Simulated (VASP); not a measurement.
# LuPO4 (I4_1/amd) in VASP: single point with r2SCAN+rVV10

Aim: the single point of LuPO4 with r2SCAN+rVV10.

Everything below comes from runs of VASP 6.6.1. Logs are shortened: lines on timing, memory, paths and dates and some standing lists are left out, and cuts for length are marked.

**1. The cell of the first run**

The structure is tetragonal, space group I4_1/amd (No. 141). The conventional cell has a = 6.769 Å, b = 6.769 Å, c = 5.947 Å, α = 90.00°, β = 90.00°, γ = 90.00°. Within 3.0 Å of Lu (site symmetry -4m2) lie 8 O at 2.25 to 2.34 Å and 2 P at 2.97 Å. Within 2.1 Å of P (site symmetry -4m2) lie 4 O at 1.54 Å. Within 2.1 Å of O (site symmetry m) lie 1 P at 1.54 Å.

**2. Single point, r2SCAN+rVV10**

Contents of POSCAR:

```
LuPO4
1.0
   -3.3845376918      3.3845376918      2.9733794707
    3.3845376918     -3.3845376918      2.9733794707
    3.3845376918      3.3845376918     -2.9733794707
Lu P O
2 2 8
Direct
    0.7500000000      0.2500000000      0.5000000000
    0.0000000000      0.0000000000      0.0000000000
    0.5000000000      0.5000000000      0.0000000000
    0.2500000000      0.7500000000      0.5000000000
    0.5151645803      0.3378969602      0.1772676201
    0.0878969602      0.4106293401      0.3227323799
    0.1606293401      0.3378969602      0.8227323799
    0.0878969602      0.7651645803      0.6772676201
    0.2348354197      0.9121030398      0.3227323799
    0.6621030398      0.4848354197      0.8227323799
    0.5893706599      0.9121030398      0.6772676201
    0.6621030398      0.8393706599      0.1772676201
```

Contents of INCAR.step1:

```
ALGO     = Normal         # electronic algorithm
EDIFF    = 1E-4           # SCF threshold, eV
ENCUT    = 520            # plane-wave cutoff, eV
GGA      = PE             # functional
ISMEAR   = 0              # smearing method
LASPH    = True           # aspherical terms in the spheres
LCHARG   = False          # write CHGCAR
LREAL    = False          # projectors in reciprocal space
LWAVE    = True           # write WAVECAR
NBANDS   = 66             # bands
NELM     = 100            # most SCF steps
PREC     = Accurate       # precision mode
SIGMA    = 0.02           # smearing width, eV
```

Contents of INCAR.step2:

```
ALGO     = Normal         # electronic algorithm
BPARAM   = 11.95        
CPARAM   = 0.0093       
EDIFF    = 1E-6           # SCF threshold, eV
ENCUT    = 520            # plane-wave cutoff, eV
ISIF     = 2              # what is computed and relaxed
ISMEAR   = 0              # smearing method
ISTART   = 1            
IVDW_NL  = 2            
LASPH    = True           # aspherical terms in the spheres
LCHARG   = False          # write CHGCAR
LMIXTAU  = True         
LREAL    = False          # projectors in reciprocal space
LUSE_VDW = True         
LWAVE    = False          # write WAVECAR
METAGGA  = R2SCAN         # meta-GGA
NBANDS   = 66             # bands
NELM     = 100            # most SCF steps
PREC     = Accurate       # precision mode
SIGMA    = 0.02           # smearing width, eV
```

Contents of KPOINTS:

```
k-points
0
Gamma
  4 4 4
```

Potentials or basis: VASP PAW PBE potentials, release 64 (Lu, P, O).

Run with:

```sh
cat potpaw_PBE.64/Lu/POTCAR potpaw_PBE.64/P/POTCAR potpaw_PBE.64/O/POTCAR > POTCAR
cp INCAR.step1 INCAR
mpirun -np 1 vasp_std > vasp.out
cp INCAR.step2 INCAR
mpirun -np 1 vasp_std > vasp.out
```

OUTCAR:

```text
BPARAM = 11.95
   EDIFF = 1E-6
   ENCUT = 520
   ISIF = 2
   ISMEAR = 0
   ISTART = 1
   IVDW_NL = 2
   LASPH = True
   LREAL = False
   METAGGA = R2SCAN
   NELM = 100
   PREC = Accurate

 ion  position               nearest neighbor table
   1  0.750  0.250  0.500-   5 2.25  10 2.25   7 2.25  12 2.25  11 2.34   6 2.34   8 2.34   9 2.34
                             4 2.97   4 2.97   2 3.70   2 3.70   2 3.70   2 3.70
   2  0.000  0.000  0.000-   8 2.25   9 2.25   6 2.25  11 2.25   7 2.34  12 2.34   5 2.34  10 2.34
                             3 2.97   3 2.97   1 3.70   1 3.70   1 3.70   1 3.70
   3  0.500  0.500  0.000-   7 1.54  12 1.54  10 1.54   5 1.54   2 2.97   2 2.97
   4  0.250  0.750  0.500-   6 1.54  11 1.54   9 1.54   8 1.54   1 2.97   1 2.97
   5  0.515  0.338  0.177-   3 1.54   1 2.25   2 2.34
   6  0.088  0.411  0.323-   4 1.54   2 2.25   1 2.34
   7  0.161  0.338  0.823-   3 1.54   1 2.25   2 2.34
   8  0.088  0.765  0.677-   4 1.54   2 2.25   1 2.34
   9  0.235  0.912  0.323-   4 1.54   2 2.25   1 2.34
  10  0.662  0.485  0.823-   3 1.54   1 2.25   2 2.34
  11  0.589  0.912  0.677-   4 1.54   2 2.25   1 2.34
  12  0.662  0.839  0.177-   3 1.54   1 2.25   2 2.34

  LATTYP: Found a body centered tetragonal cell.
 ALAT       =     6.7690753836
 C/A-ratio  =     0.8785186461

  Lattice vectors:

 A1 = (  -3.3845376918,   3.3845376918,   2.9733794707)
 A2 = (   3.3845376918,  -3.3845376918,   2.9733794707)
 A3 = (   3.3845376918,   3.3845376918,  -2.9733794707)

Analysis of symmetry for initial positions (statically):
=====================================================================
 Subroutine PRICEL returns:
 Original cell was already a primitive cell.

 Routine SETGRP: Setting up the symmetry group for a
 body centered tetragonal supercell.

 Subroutine GETGRP returns: Found 16 space group operations
 (whereof  8 operations were pure point group operations)
 out of a pool of 16 trial point group operations.

The static configuration has the point symmetry D_2d.
 The point group associated with its full space group is D_4h.

Analysis of symmetry for dynamics (positions and initial velocities):
=====================================================================
 Subroutine PRICEL returns:
 Original cell was already a primitive cell.

 Routine SETGRP: Setting up the symmetry group for a
 body centered tetragonal supercell.

 Subroutine GETGRP returns: Found 16 space group operations
 (whereof  8 operations were pure point group operations)
 out of a pool of 16 trial point group operations.

The dynamic configuration has the point symmetry D_2d.
 The point group associated with its full space group is D_4h.

 Subroutine INISYM returns: Found 16 space group operations
 (whereof  8 operations are pure point group operations),
 and found     1 'primitive' translations

----------------------------------------------------------------------------------------

                                     Primitive cell

  volume of cell :     136.2414

  direct lattice vectors                    reciprocal lattice vectors
    -3.384537692  3.384537692  2.973379471     0.000000000  0.147730664  0.168158826
     3.384537692 -3.384537692  2.973379471     0.147730664  0.000000000  0.168158826
     3.384537692  3.384537692 -2.973379471     0.147730664  0.147730664  0.000000000

  length of vectors
     5.634818209  5.634818209  5.634818209     0.223834179  0.223834179  0.208922708

  position of ions in fractional coordinates (direct lattice)
     0.750000000  0.250000000  0.500000000
     0.000000000  0.000000000  0.000000000
     0.500000000  0.500000000  0.000000000
     0.250000000  0.750000000  0.500000000
     0.515164580  0.337896960  0.177267620
     0.087896960  0.410629340  0.322732380
     0.160629340  0.337896960  0.822732380
     0.087896960  0.765164580  0.677267620
     0.234835420  0.912103040  0.322732380
     0.662103040  0.484835420  0.822732380
     0.589370660  0.912103040  0.677267620
     0.662103040  0.839370660  0.177267620

  ion indices of the primitive-cell ions
   primitive index   ion index
                 1           1
                 2           2
                 3           3
                 4           4
                 5           5
                 6           6
                 7           7
                 8           8
                 9           9
                10          10
                11          11
                12          12

----------------------------------------------------------------------------------------

 KPOINTS: k-points

Automatic generation of k-mesh.
 Grid dimensions read from file:
 generate k-points for:    4    4    4

 Generating k-lattice:

  Cartesian coordinates                     Fractional coordinates (reciprocal lattice)
     0.000000000  0.036932666  0.042039706     0.250000000  0.000000000  0.000000000
     0.036932666  0.000000000  0.042039706     0.000000000  0.250000000  0.000000000
     0.036932666  0.036932666  0.000000000     0.000000000  0.000000000  0.250000000

  Length of vectors
     0.055958545  0.055958545  0.052230677

  Shift w.r.t. Gamma in fractional coordinates (k-lattice)
     0.000000000  0.000000000  0.000000000

 Subroutine IBZKPT returns following result:
 ===========================================

 Found     13 irreducible k-points:

 Following reciprocal coordinates:
            Coordinates               Weight
  0.000000  0.000000  0.000000      1.000000
  0.250000 -0.000000  0.000000      8.000000
  0.500000 -0.000000  0.000000      4.000000
  0.250000  0.250000  0.000000      8.000000
  0.500000  0.250000  0.000000     16.000000
 -0.250000  0.250000  0.000000      4.000000
  0.500000  0.500000  0.000000      2.000000
  0.250000  0.250000  0.250000      2.000000
 -0.250000  0.250000  0.250000      4.000000
  0.500000  0.500000  0.250000      4.000000
 -0.250000  0.500000  0.250000      8.000000
 -0.250000 -0.250000  0.250000      2.000000
  0.500000  0.500000  0.500000      1.000000
   k-points           NKPTS =     13   k-points in BZ     NKDIM =     13   number of bands    NBANDS=     66
   number of dos      NEDOS =    301   number of ions     NIONS =     12
   total plane-waves  NPLWV =  74088
   dimension x,y,z NGX =    42 NGY =   42 NGZ =   42
   dimension x,y,z NGXF=    84 NGYF=   84 NGZF=   84
   ions per type =               2   2   8
   NGX,Y,Z   is equivalent  to a cutoff of  12.39, 12.39, 12.39 a.u.
   NGXF,Y,Z  is equivalent  to a cutoff of  24.78, 24.78, 24.78 a.u.
 SYSTEM =  unknown system
   PREC   = accura    normal or accurate (medium, high low for compatibility)
   ISTART =      1    job   : 0-new  1-cont  2-samecut
   ICHARG =      0    charge: 1-file 2-atom 10-const
   ISPIN  =      1    spin polarized calculation?
   LNONCOLLINEAR =      F non collinear calculations
   LSORBIT =      F    spin-orbit coupling
   LASPH  =      T    aspherical Exc in radial PAW
   ENCUT  =  520.0 eV  38.22 Ry    6.18 a.u.  10.48 10.48 10.48*2*pi/ulx,y,z
   NELM   =    100;   NELMIN=  2; NELMDL=  0     # of ELM steps
   EDIFF  = 0.1E-05   stopping-criterion for ELM
   LREAL  =      F    real-space projection
   EDIFFG = 0.1E-04   stopping-criterion for IOM
   NSW    =      0    number of steps for IOM
   IBRION =     -1    ionic relax: 0-MD 1-quasi-New 2-CG
   NFREE  =      0    steps in history (QN), initial steepest desc. (CG)
   ISIF   =      2    stress and relaxation
   ISYM   =      2    0-nonsym 1-usesym 2-fastsym
   POTIM  = 0.5000    time-step for ionic-motion
   TEBEG  =    0.0;   TEEND  =   0.0 temperature during run
   PSTRESS=    0.0 pullay stress
   NELECT =     108.0000    total number of electrons
   NUPDOWN=      -1.0000    fix difference up-down
   EMIN   =  10.00;   EMAX   =-10.00  energy-range for DOS
   EFERMI =   0.00;   METHOD = LEGACY
   ISMEAR =     0;   SIGMA  =   0.02  broadening in eV -4-tet -1-fermi 0-gaus
   EFERMI_NEDOS =   21; number of points for ismear=-14 and -15
   IALGO  =     38    algorithm
   IMIX   =      4    mixing-type and parameters
     AMIX     =   0.40;   BMIX     =  1.00
     AMIX_MAG =   1.60;   BMIX_MAG =  1.00
  volume/ion in A,a.u.               =      11.35        76.62
  Fermi-wavevector in a.u.,A,eV,Ry     =   1.515118  2.863157 31.233289  2.295582
  Thomas-Fermi vector in A             =   2.624684
   LORBIT       =      0    0 simple, 1 ext, 2 COOP (PROOUT), +10 PAW based schemes
   METAGGA = R2SCAN    functional components
   LHFCALC =     F    Hartree Fock is set to
   AEXX    =    0.0000 exact exchange contribution
   IVDW_NL    =     2    kernel type
   BPARAM     =11.9500
   IVDW    =     0    specifies the selected vdW correction
   LEPSILON=     F    determine dielectric tensor
   LRPA    =     F    only Hartree local field effects (RPA)
 non-spin polarized calculation
 Gauss-broadening in eV      SIGMA  =   0.02
  energy-cutoff  :      520.00
  volume of cell :      136.24
 maximum number of plane-waves:      3723
 NGX is ok and might be reduce to    42
   NGX = 21   NGY = 21   NGZ = 21

 number of electron     107.9999985 magnetization

 Free energy of the ion-electron system (eV)
  ---------------------------------------------------
  ext. energy  EPLUGINS =         0.00000000
  ---------------------------------------------------
  free energy    TOTEN  =      -178.23834105 eV

  energy without entropy =     -178.23834105  energy(sigma->0) =     -178.23834105

 E-fermi :   1.8057     XC(G=0): -11.8618

 val. band max:        1.6539214667   @ k =   0.0000   0.0000   0.0000
 cond. band min:       8.5067619615   @ k =   0.0000   0.0000   0.0000
 fundamental gap:      6.8528404948
 Fermi energy:         1.8057336688

 k-point     1 :       0.0000    0.0000    0.0000
  band No.  band energies     occupation
      1     -52.8199      2.00000
      2     -52.8094      2.00000
      3     -23.1737      2.00000
      4     -23.1737      2.00000
      5     -23.1529      2.00000
      6     -23.0543      2.00000
[... 886 lines left out ...]
     65      12.3639      0.00000
     66      12.3639      0.00000

------------------------ aborting loop because EDIFF is reached ----------------------------------------

  FORCE on cell =-STRESS in cart. coord.  units (eV):
  Direction    XX          YY          ZZ          XY          YZ          ZX
  --------------------------------------------------------------------------------------
  -------------------------------------------------------------------------------------
  Total       -0.1136790     -0.1136790      0.2079917      0.0000000      0.0000000      0.0000000
  in kB       -1.3368472     -1.3368472      2.4459497      0.0000000      0.0000000      0.0000000
  external PRESSURE =      -0.0759149 kB  Pullay stress =       0.0000000 kB

 VOLUME and BASIS-vectors are now :
 -----------------------------------------------------------------------------
  energy-cutoff  :      520.00
  volume of cell :      136.24
      direct lattice vectors                 reciprocal lattice vectors
    -3.384537692  3.384537692  2.973379471     0.000000000  0.147730664  0.168158826
     3.384537692 -3.384537692  2.973379471     0.147730664  0.000000000  0.168158826
     3.384537692  3.384537692 -2.973379471     0.147730664  0.147730664  0.000000000

 POSITION                                       TOTAL-FORCE (eV/Angst)
 -----------------------------------------------------------------------------------
      0.00000      3.38454      1.48669         0.000000      0.000000      0.000000
      0.00000      0.00000      0.00000        -0.000000      0.000000      0.000000
      0.00000      0.00000      2.97338        -0.000000      0.000000      0.000000
      3.38454      0.00000      1.48669        -0.000000      0.000000      0.000000
     -0.00000      1.19994      2.00939         0.000000     -0.123886      0.130572
      2.18460     -0.00000      0.52270         0.123886      0.000000      0.130572
      3.38454      2.18460     -0.96399         0.000000      0.123886      0.130572
      4.58448     -0.00000      0.52270        -0.123886      0.000000      0.130572
      3.38454     -1.19994      2.45068        -0.000000      0.123886     -0.130572
      2.18460      3.38454      0.96399         0.123886     -0.000000     -0.130572
      3.38454      1.19994      2.45068        -0.000000     -0.123886     -0.130572
      1.19994      0.00000      3.93737        -0.123886     -0.000000     -0.130572
 -----------------------------------------------------------------------------------
    total drift:                               -0.000000      0.000000      0.000000

  FREE ENERGIE OF THE ION-ELECTRON SYSTEM (eV)
  ---------------------------------------------------
  free  energy   TOTEN  =      -178.2383410459 eV

  energy  without entropy=     -178.2383410459  energy(sigma->0) =     -178.23834105
```

It took 10 min on 1 thread of AMD EPYC 7R13 (Zen 3), shared host; peak memory 0.56 GiB.

What came out:

| Quantity | Value |
| --- | --- |
| Free energy | -178.2383 eV |
| Pressure | 0.0 GPa |
| Largest force | 0.180 eV/Å |
| Band gap on the k mesh | 6.85 eV |

Forces in eV/Å, atoms in the order of the input:
```
Lu   0.000  0.000  0.000
Lu   0.000  0.000  0.000
P    0.000  0.000  0.000
P    0.000  0.000  0.000
O    0.000 -0.124  0.131
O    0.124  0.000  0.131
O    0.000  0.124  0.131
O   -0.124  0.000  0.131
O    0.000  0.124 -0.131
O    0.124  0.000 -0.131
O    0.000 -0.124 -0.131
O   -0.124  0.000 -0.131
```

Caveat: the PAW data sets were made with another functional, which shifts forces and pressure a little; spin-orbit coupling is left out, which moves the levels of the heavy elements.
